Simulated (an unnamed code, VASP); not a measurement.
# EuMg2Fe in VASP and in the unnamed code

Contents of INCAR:

```
ALGO = Normal ; EDIFF = 1E-7
ENCUT = 520 ; GGA = PE
ISIF = 2 ; ISMEAR = -1
ISPIN = 2 ; LASPH = T
LCHARG = F ; LMAXMIX = 6
LORBIT = 11 ; LREAL = F
LWAVE = F ; MAGMOM = 7 3 0 0
NBANDS = 26 ; NELM = 120
PREC = Accurate ; SIGMA = 0.05
```

File KPOINTS:

```
k-points
0
Gamma
  6 6 5
```

The input POSCAR:

```
EuMg2Fe
1.0
    4.9054804423      0.0000000000      0.0000000000
   -2.4527402212      4.2482706809      0.0000000000
    0.0000000000      0.0000000000      5.2054519245
Eu Fe Mg
1 1 2
Direct
    0.0000000000      0.0000000000      0.5000000000
    0.0000000000      0.0000000000      0.0000000000
    0.3333333333      0.6666666667      0.0215600000
    0.6666666667      0.3333333333      0.9784400000
```

input.yaml

```yaml
crystal:
  lattice:
    - [4.9054804423, 0.0, 0.0]
    - [-2.4527402212, 4.2482706809, 0.0]
    - [0.0, 0.0, 5.2054519245]
  atoms:
    - { symbol: Eu, position: [0.0, 0.0, 0.5], spin: 7.0 }
    - { symbol: Fe, position: [0.0, 0.0, 0.0], spin: 3.0 }
    - { symbol: Mg, position: [0.3333333333, 0.6666666667, 0.02156] }
    - { symbol: Mg, position: [0.6666666667, 0.3333333333, 0.97844] }
hamiltonian:
  xc: pbe
  pseudopotentials: { kind: paw }
magnetization:
  spin_polarized: true
kpoints:
  mp_grid: { grid: [6, 6, 5] }
scf:
  occupations: { method: fermi_dirac, width: 0.05 }
output:
  forces: true
  stress: true
  eigenvalues: true
```

Change from the starting cell: volume scaled by 1.04.

Alike in both runs: task single point; functional PBE; k mesh 6 × 6 × 5; occupations fermi-dirac, width 0.05 eV; collinear spin, ferromagnetic start.

|  | VASP | unnamed code |
| --- | --- | --- |
| version | VASP 6.6.1 | unnamed code |
| potentials or method | VASP PAW PBE potentials, release 64 (Eu, Fe, Mg) | unnamed-code PAW |
| plane-wave cutoff (eV) | 520 | 420 |
| valence electrons in the cell | 29 | 53 |

|  | VASP | unnamed code | unnamed code less VASP |
| --- | --- | --- | --- |
| gap on the k mesh at the Fermi level (eV) | none | none | - |
| pressure (GPa) | -1.5 | -1.4 | +0.11 |
| largest component of the traceless stress (GPa) | 0.42 | 0.88 | +0.456 |
| rms of the force components (eV/Å) | 0.022 | 0.022 | -0.0003 |
| net moment per atom (μB) | 2.11 | 1.29 | -0.822 |
| size of the moment on the site where the two differ most (μB) | 1.63 | 2.13 | +0.500 |

The net moments differ so much that the two runs ended in different magnetic states, which moves the other rows too. Site moments also hang on the region over which each program counts them. Atom by atom the forces differ by 0.000 eV/Å (rms over components). A gap of «none» marks a metal or a gap that the smearing closes. The two sets of potentials don't hold the same shells in valence.

Caveats: spin-orbit coupling is left out, which moves the levels of the heavy elements; without U or exact exchange the f levels are misplaced, which can close gaps and shift moments and volumes; the starting moments weren't kept (unnamed code). The state reached can hang on the start; a lower one may exist.

Time and hardware:

- unnamed code: 9.2 s of wall time on 2 threads of an AMD EPYC 9R45 (Zen 5), started by `dft run input.yaml --threads 2 --pin off --max-ram 5120MiB --backend cpu --events-out ev --progress --plain --runs-dir out`.

Each time is that of a single run on a shared host, so it is rough. A time includes anything else that the run computed. The unnamed code was a development build. These times show the scale of the cost.
